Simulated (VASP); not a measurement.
# NiRh (R-3m) in VASP: a series of runs, part 2 of 2

VASP 6.6.1.

## (5) Single point, PBEsol (11.56 Å³/atom)

This run uses another cell than the first one, of 11.56 Å³/atom.

The input, INCAR:

```
SYSTEM = NiRh
PREC     = Accurate       ! precision mode
ENCUT    = 520            ! plane-wave cutoff, eV
EDIFF    = 1E-6           ! SCF threshold, eV
ISMEAR   = -1             ! smearing method
SIGMA    = 0.05           ! smearing width, eV
LREAL    = .FALSE.        ! projectors in reciprocal space
LASPH    = .TRUE.         ! aspherical terms in the spheres
NELM     = 80             ! most SCF steps
ALGO     = Normal         ! electronic algorithm
ISIF     = 2              ! what is computed and relaxed
LWAVE    = .FALSE.        ! write WAVECAR
LCHARG   = .FALSE.        ! write CHGCAR
GGA      = PS             ! functional
NBANDS   = 20             ! bands
```

The input, KPOINTS:

```
regular mesh
0
G
  15 15 15
  0 0 0
```

The input, POSCAR:

```
NiRh
1.0
    1.2873018669      0.7432240794      4.0277704870
   -1.2873018669      0.7432240794      4.0277704870
    0.0000000000     -1.4864481588      4.0277704870
Ni Rh
1 1
Direct
    0.0000000000      0.0000000000      0.0000000000
    0.5000000000      0.5000000000      0.5000000000
```

Potentials or basis: VASP PAW PBE potentials, release 64 (Ni, Rh_pv).

Launch:

```console
$ cat potpaw_PBE.64/Ni/POTCAR potpaw_PBE.64/Rh_pv/POTCAR > POTCAR
$ mpirun -np 1 vasp_std > vasp.out
```

OUTCAR:

```text
SYSTEM = NiRh
   PREC = Accurate
   ENCUT = 520
   EDIFF = 1E-6
   ISMEAR = -1
   LREAL = .FALSE.
   LASPH = .TRUE.
   NELM = 80
   ISIF = 2
   GGA = PS

 ion  position               nearest neighbor table
   1  0.000  0.000  0.000-   2 2.50   2 2.50   2 2.50   2 2.50   2 2.50   2 2.50
   2  0.500  0.500  0.500-   1 2.50   1 2.50   1 2.50   1 2.50   1 2.50   1 2.50

  LATTYP: Found a trigonal (rhomboedric) cell.
 ALAT       =     4.2933044645
 COS(alpha) =     0.8201926594

  Lattice vectors:

 A1 = (   1.2873018669,   0.7432240794,   4.0277704870)
 A2 = (  -1.2873018669,   0.7432240794,   4.0277704870)
 A3 = (   0.0000000000,  -1.4864481588,   4.0277704870)

Analysis of symmetry for initial positions (statically):
=====================================================================
 Subroutine PRICEL returns:
 Original cell was already a primitive cell.

 Routine SETGRP: Setting up the symmetry group for a
 trigonal (rhombohedral) supercell.

 Subroutine GETGRP returns: Found 12 space group operations
 (whereof 12 operations were pure point group operations)
 out of a pool of 12 trial point group operations.

The static configuration has the point symmetry D_3d.

Analysis of symmetry for dynamics (positions and initial velocities):
=====================================================================
 Subroutine PRICEL returns:
 Original cell was already a primitive cell.

 Routine SETGRP: Setting up the symmetry group for a
 trigonal (rhombohedral) supercell.

 Subroutine GETGRP returns: Found 12 space group operations
 (whereof 12 operations were pure point group operations)
 out of a pool of 12 trial point group operations.

The dynamic configuration has the point symmetry D_3d.

 Subroutine INISYM returns: Found 12 space group operations
 (whereof 12 operations are pure point group operations),
 and found     1 'primitive' translations

----------------------------------------------------------------------------------------

                                     Primitive cell

  volume of cell :      23.1215

  direct lattice vectors                    reciprocal lattice vectors
     1.287301867  0.743224079  4.027770487     0.388409287  0.224248206  0.082758770
    -1.287301867  0.743224079  4.027770487    -0.388409287  0.224248206  0.082758770
     0.000000000 -1.486448159  4.027770487     0.000000000 -0.448496413  0.082758770

  length of vectors
     4.293304464  4.293304464  4.293304464     0.456068028  0.456068028  0.456068028

  position of ions in fractional coordinates (direct lattice)
     0.000000000  0.000000000  0.000000000
     0.500000000  0.500000000  0.500000000

  ion indices of the primitive-cell ions
   primitive index   ion index
                 1           1
                 2           2

----------------------------------------------------------------------------------------

 KPOINTS: regular mesh

Automatic generation of k-mesh.
 Grid dimensions read from file:
 generate k-points for:   15   15   15

 Generating k-lattice:

  Cartesian coordinates                     Fractional coordinates (reciprocal lattice)
     0.025893952  0.014949880  0.005517251     0.066666667  0.000000000  0.000000000
    -0.025893952  0.014949880  0.005517251     0.000000000  0.066666667  0.000000000
     0.000000000 -0.029899761  0.005517251     0.000000000  0.000000000  0.066666667

  Length of vectors
     0.030404535  0.030404535  0.030404535

  Shift w.r.t. Gamma in fractional coordinates (k-lattice)
     0.000000000  0.000000000  0.000000000

 Subroutine IBZKPT returns following result:
 ===========================================

 Found    344 irreducible k-points:

 Following reciprocal coordinates:
            Coordinates               Weight
  0.000000  0.000000  0.000000      1.000000
  0.066667  0.000000 -0.000000      6.000000
  0.133333  0.000000  0.000000      6.000000
  0.200000  0.000000  0.000000      6.000000
  0.266667  0.000000  0.000000      6.000000
  0.333333  0.000000  0.000000      6.000000
[... 16 lines left out ...]
  0.133333  0.133333  0.000000      6.000000
  0.200000  0.133333  0.000000     12.000000
 [... further k-points ...]
   k-points           NKPTS =    344   k-points in BZ     NKDIM =    344   number of bands    NBANDS=     20
   number of dos      NEDOS =    301   number of ions     NIONS =      2
   total plane-waves  NPLWV =  32768
   dimension x,y,z NGX =    32 NGY =   32 NGZ =   32
   dimension x,y,z NGXF=    64 NGYF=   64 NGZF=   64
   ions per type =               1   1
   NGX,Y,Z   is equivalent  to a cutoff of  12.39, 12.39, 12.39 a.u.
   NGXF,Y,Z  is equivalent  to a cutoff of  24.78, 24.78, 24.78 a.u.
 SYSTEM =  NiRh
   PREC   = accura    normal or accurate (medium, high low for compatibility)
   ISTART =      0    job   : 0-new  1-cont  2-samecut
   ICHARG =      2    charge: 1-file 2-atom 10-const
   ISPIN  =      1    spin polarized calculation?
   LNONCOLLINEAR =      F non collinear calculations
   LSORBIT =      F    spin-orbit coupling
   LASPH  =      T    aspherical Exc in radial PAW
   ENCUT  =  520.0 eV  38.22 Ry    6.18 a.u.   7.98  7.98  7.98*2*pi/ulx,y,z
   NELM   =     80;   NELMIN=  2; NELMDL= -5     # of ELM steps
   EDIFF  = 0.1E-05   stopping-criterion for ELM
   LREAL  =      F    real-space projection
   EDIFFG = 0.1E-04   stopping-criterion for IOM
   NSW    =      0    number of steps for IOM
   IBRION =     -1    ionic relax: 0-MD 1-quasi-New 2-CG
   NFREE  =      0    steps in history (QN), initial steepest desc. (CG)
   ISIF   =      2    stress and relaxation
   ISYM   =      2    0-nonsym 1-usesym 2-fastsym
   POTIM  = 0.5000    time-step for ionic-motion
   TEBEG  =    0.0;   TEEND  =   0.0 temperature during run
   PSTRESS=    0.0 pullay stress
   NELECT =      25.0000    total number of electrons
   NUPDOWN=      -1.0000    fix difference up-down
   EMIN   =  10.00;   EMAX   =-10.00  energy-range for DOS
   EFERMI =   0.00;   METHOD = LEGACY
   ISMEAR =    -1;   SIGMA  =   0.05  broadening in eV -4-tet -1-fermi 0-gaus
   EFERMI_NEDOS =   21; number of points for ismear=-14 and -15
   IALGO  =     38    algorithm
   IMIX   =      4    mixing-type and parameters
     AMIX     =   0.40;   BMIX     =  1.00
     AMIX_MAG =   1.60;   BMIX_MAG =  1.00
  volume/ion in A,a.u.               =      11.56        78.02
  Fermi-wavevector in a.u.,A,eV,Ry     =   1.680284  3.175277 38.414085  2.823356
  Thomas-Fermi vector in A             =   2.764046
   LORBIT       =      0    0 simple, 1 ext, 2 COOP (PROOUT), +10 PAW based schemes
   GGA     = PS    functional components
   LHFCALC =     F    Hartree Fock is set to
   AEXX    =    0.0000 exact exchange contribution
   IVDW    =     0    specifies the selected vdW correction
   LEPSILON=     F    determine dielectric tensor
   LRPA    =     F    only Hartree local field effects (RPA)
 non-spin polarized calculation
  energy-cutoff  :      520.00
  volume of cell :       23.12
 maximum number of plane-waves:       639
   NGX = 15   NGY = 15   NGZ = 15

 number of electron      24.9999997 magnetization

 Free energy of the ion-electron system (eV)
  ---------------------------------------------------
  ext. energy  EPLUGINS =         0.00000000
  ---------------------------------------------------
  free energy    TOTEN  =       -14.10115797 eV

  energy without entropy =      -14.07342664  energy(sigma->0) =      -14.08729230

 E-fermi :  11.6104     XC(G=0): -14.2540

 val. band max:       11.6081809493   @ k =  -0.3333   0.2667   0.1333
 cond. band min:      11.6126587881   @ k =  -0.4000   0.3333   0.2667
 fundamental gap:      0.0044778388
 Fermi energy:        11.6103665278

 k-point     1 :       0.0000    0.0000    0.0000
  band No.  band energies     occupation
      1     -35.1361      2.00000
      2     -34.7447      2.00000
      3     -34.7447      2.00000
      4       2.7326      2.00000
      5       5.4950      2.00000
      6       8.2670      2.00000
[... 12 lines left out ...]
     19      31.8875      0.00000
     20      33.2866      0.00000
[... 507 lines left out ...]
 k-point    24 :       0.2000    0.1333    0.0000
  band No.  band energies     occupation
      1     -35.1024      2.00000
      2     -34.9877      2.00000
      3     -34.8075      2.00000
      4       3.9108      2.00000
      5       6.2826      2.00000
      6       7.7394      2.00000
[... 12 lines left out ...]
     19      30.4300      0.00000
     20      31.8925      0.00000

 [... further k-points ...]

------------------------ aborting loop because EDIFF is reached ----------------------------------------

  FORCE on cell =-STRESS in cart. coord.  units (eV):
  Direction    XX          YY          ZZ          XY          YZ          ZX
  --------------------------------------------------------------------------------------
  -------------------------------------------------------------------------------------
  Total        1.8977319      1.8977319      2.1292966     -0.0000000     -0.0000000      0.0000000
  in kB      131.5010755    131.5010755    147.5470750     -0.0000000     -0.0000000      0.0000000
  external PRESSURE =     136.8497420 kB  Pullay stress =       0.0000000 kB

 VOLUME and BASIS-vectors are now :
 -----------------------------------------------------------------------------
  energy-cutoff  :      520.00
  volume of cell :       23.12
      direct lattice vectors                 reciprocal lattice vectors
     1.287301867  0.743224079  4.027770487     0.388409287  0.224248206  0.082758770
    -1.287301867  0.743224079  4.027770487    -0.388409287  0.224248206  0.082758770
     0.000000000 -1.486448159  4.027770487     0.000000000 -0.448496413  0.082758770

 POSITION                                       TOTAL-FORCE (eV/Angst)
 -----------------------------------------------------------------------------------
      0.00000      0.00000      0.00000         0.000000     -0.000000      0.000000
      0.00000      0.00000      6.04166         0.000000      0.000000      0.000000
 -----------------------------------------------------------------------------------
    total drift:                               -0.000000      0.000000      0.000000

  FREE ENERGIE OF THE ION-ELECTRON SYSTEM (eV)
  ---------------------------------------------------
  free  energy   TOTEN  =       -14.1011579657 eV

  energy  without entropy=      -14.0734266423  energy(sigma->0) =      -14.08729230
```

Run time: 8.4 min. Hardware: 1 thread of Intel Xeon 8259CL, shared host; peak memory 0.31 GiB.

What came out:

```
Free energy            : -14.1012 eV
Pressure               : 13.7 GPa
Band gap on the k mesh : zero (an odd number of electrons rules out a gap without spin polarisation)
```

Stress tensor (GPa, compression positive):
```
13.15  0.00  0.00
 0.00 13.15  0.00
 0.00  0.00 14.75
```

Caveat: the cell stands under pressure; the PAW data sets were made with another functional, which shifts forces and pressure a little.

## (6) Single point, PBEsol (13.04 Å³/atom)

This run uses another cell than the first one, of 13.04 Å³/atom.

The input, INCAR:

```
SYSTEM = NiRh
ALGO = Normal
EDIFF = 1E-6
ENCUT = 520
GGA = PS
ISIF = 2
ISMEAR = -1
LASPH = .True.
LCHARG = .False.
LREAL = .False.
LWAVE = .False.
NBANDS = 20
NELM = 60
PREC = Accurate
SIGMA = 0.05
```

The input, KPOINTS:

```
k-points
0
Gamma
  15 15 15
  0 0 0
```

The input, POSCAR:

```
NiRh
1.0
    1.3399021058      0.7735928415      4.1923485825
   -1.3399021058      0.7735928415      4.1923485825
    0.0000000000     -1.5471856829      4.1923485825
Ni Rh
1 1
Direct
    0.0000000000      0.0000000000      0.0000000000
    0.5000000000      0.5000000000      0.5000000000
```

Potentials or basis: VASP PAW PBE potentials, release 64 (Ni, Rh_pv).

Launch:

```console
$ cat potpaw_PBE.64/Ni/POTCAR potpaw_PBE.64/Rh_pv/POTCAR > POTCAR
$ mpirun -np 1 vasp_std > vasp.out
```

Wall time 15 min (1 thread of Intel Xeon 8259CL, shared host); peak memory 0.35 GiB.

The run converged. Its results:

* Free energy: -14.0508 eV
* Pressure: -15.8 GPa
* Band gap on the k mesh: zero (an odd number of electrons rules out a gap without spin polarisation)

Stress tensor (GPa, compression positive):
```
-16.29   0.00   0.00
  0.00 -16.29   0.00
  0.00   0.00 -14.84
```

Levels at points of the mesh, in eV from the Fermi level:
```
           k point  band 9  band 10  band 11  band 12  band 13  band 14  band 15  band 16
(0.00, 0.00, 0.00)   -1.96    -1.83    -0.78    -0.78     0.38     0.38     0.80     7.64
```

Caveat: the cell stands under tension; the PAW data sets were made with another functional, which shifts forces and pressure a little. Spin polarisation is off, so any magnetic state and its effect on volume and gap are missing.

## (7) Single point, PBEsol (13.77 Å³/atom)

This run uses another cell than the first one, of 13.77 Å³/atom.

The input, INCAR:

```
PREC = Accurate ; ENCUT = 520
EDIFF = 1E-6 ; ISMEAR = -1
SIGMA = 0.05 ; LREAL = False
LASPH = True ; NELM = 60
ALGO = Normal ; ISIF = 2
LWAVE = False ; LCHARG = True
GGA = PS ; LELF = True
LVHAR = True ; NBANDS = 20
```

The input, KPOINTS:

```
regular mesh
0
Gamma
  15 15 15
```

The input, POSCAR:

```
NiRh
1.0
    1.3647207309      0.7879218814      4.2700022614
   -1.3647207309      0.7879218814      4.2700022614
    0.0000000000     -1.5758437627      4.2700022614
Ni Rh
1 1
Direct
    0.0000000000      0.0000000000      0.0000000000
    0.5000000000      0.5000000000      0.5000000000
```

Launch:

```console
$ cat potpaw_PBE.64/Ni/POTCAR potpaw_PBE.64/Rh_pv/POTCAR > POTCAR
$ mpirun -np 1 vasp_std > vasp.out
```

Run time: 13 min. Hardware: 1 thread of Intel Xeon 8259CL, shared host; peak memory 0.36 GiB.

The run converged. Its results:

```
Free energy            : -13.8663 eV
Pressure               : -24.1 GPa
Band gap on the k mesh : zero (an odd number of electrons rules out a gap without spin polarisation)
```

Stress tensor (GPa, compression positive):
```
-24.54   0.00   0.00
  0.00 -24.54   0.00
  0.00   0.00 -23.17
```

Levels at points of the mesh, in eV from the Fermi level:
```
           k point  band 8  band 9  band 10  band 11  band 12  band 13  band 14  band 15  band 16  band 17
(0.00, 0.00, 0.00)   -1.80   -1.80    -1.68    -0.71    -0.71     0.34     0.34     0.86     7.18    16.53
```

Caveat: the cell stands under tension; the PAW data sets were made with another functional, which shifts forces and pressure a little.

## (8) The runs side by side

```csv
cell,gap on the mesh (eV),pressure (GPa)
"a = 4.000 Å, angles 34.9°, 2 atoms",none,127.4
"a = 4.102 Å, angles 34.9°, 2 atoms",none,74.9
"a = 4.200 Å, angles 34.9°, 2 atoms",none,38.7
"a = 4.293 Å, angles 34.9°, 2 atoms",none,13.7
"a = 4.469 Å, angles 34.9°, 2 atoms",none,-15.8
"a = 4.552 Å, angles 34.9°, 2 atoms",none,-24.1
```

Alike in all rows: task single point; level PBEsol; potentials or basis VASP PAW PBE potentials, release 64 (Ni, Rh_pv); no spin polarisation; k mesh 15 × 15 × 15; cutoff (eV) 520; smearing fermi-dirac 0.05 eV.

Caveats: the PAW data sets were made with another functional, which shifts forces and pressure a little; the cell stands under pressure (at least some runs); the cell stands under tension (at least some runs).

Absolute energies hang on the potentials; compare differences alone.
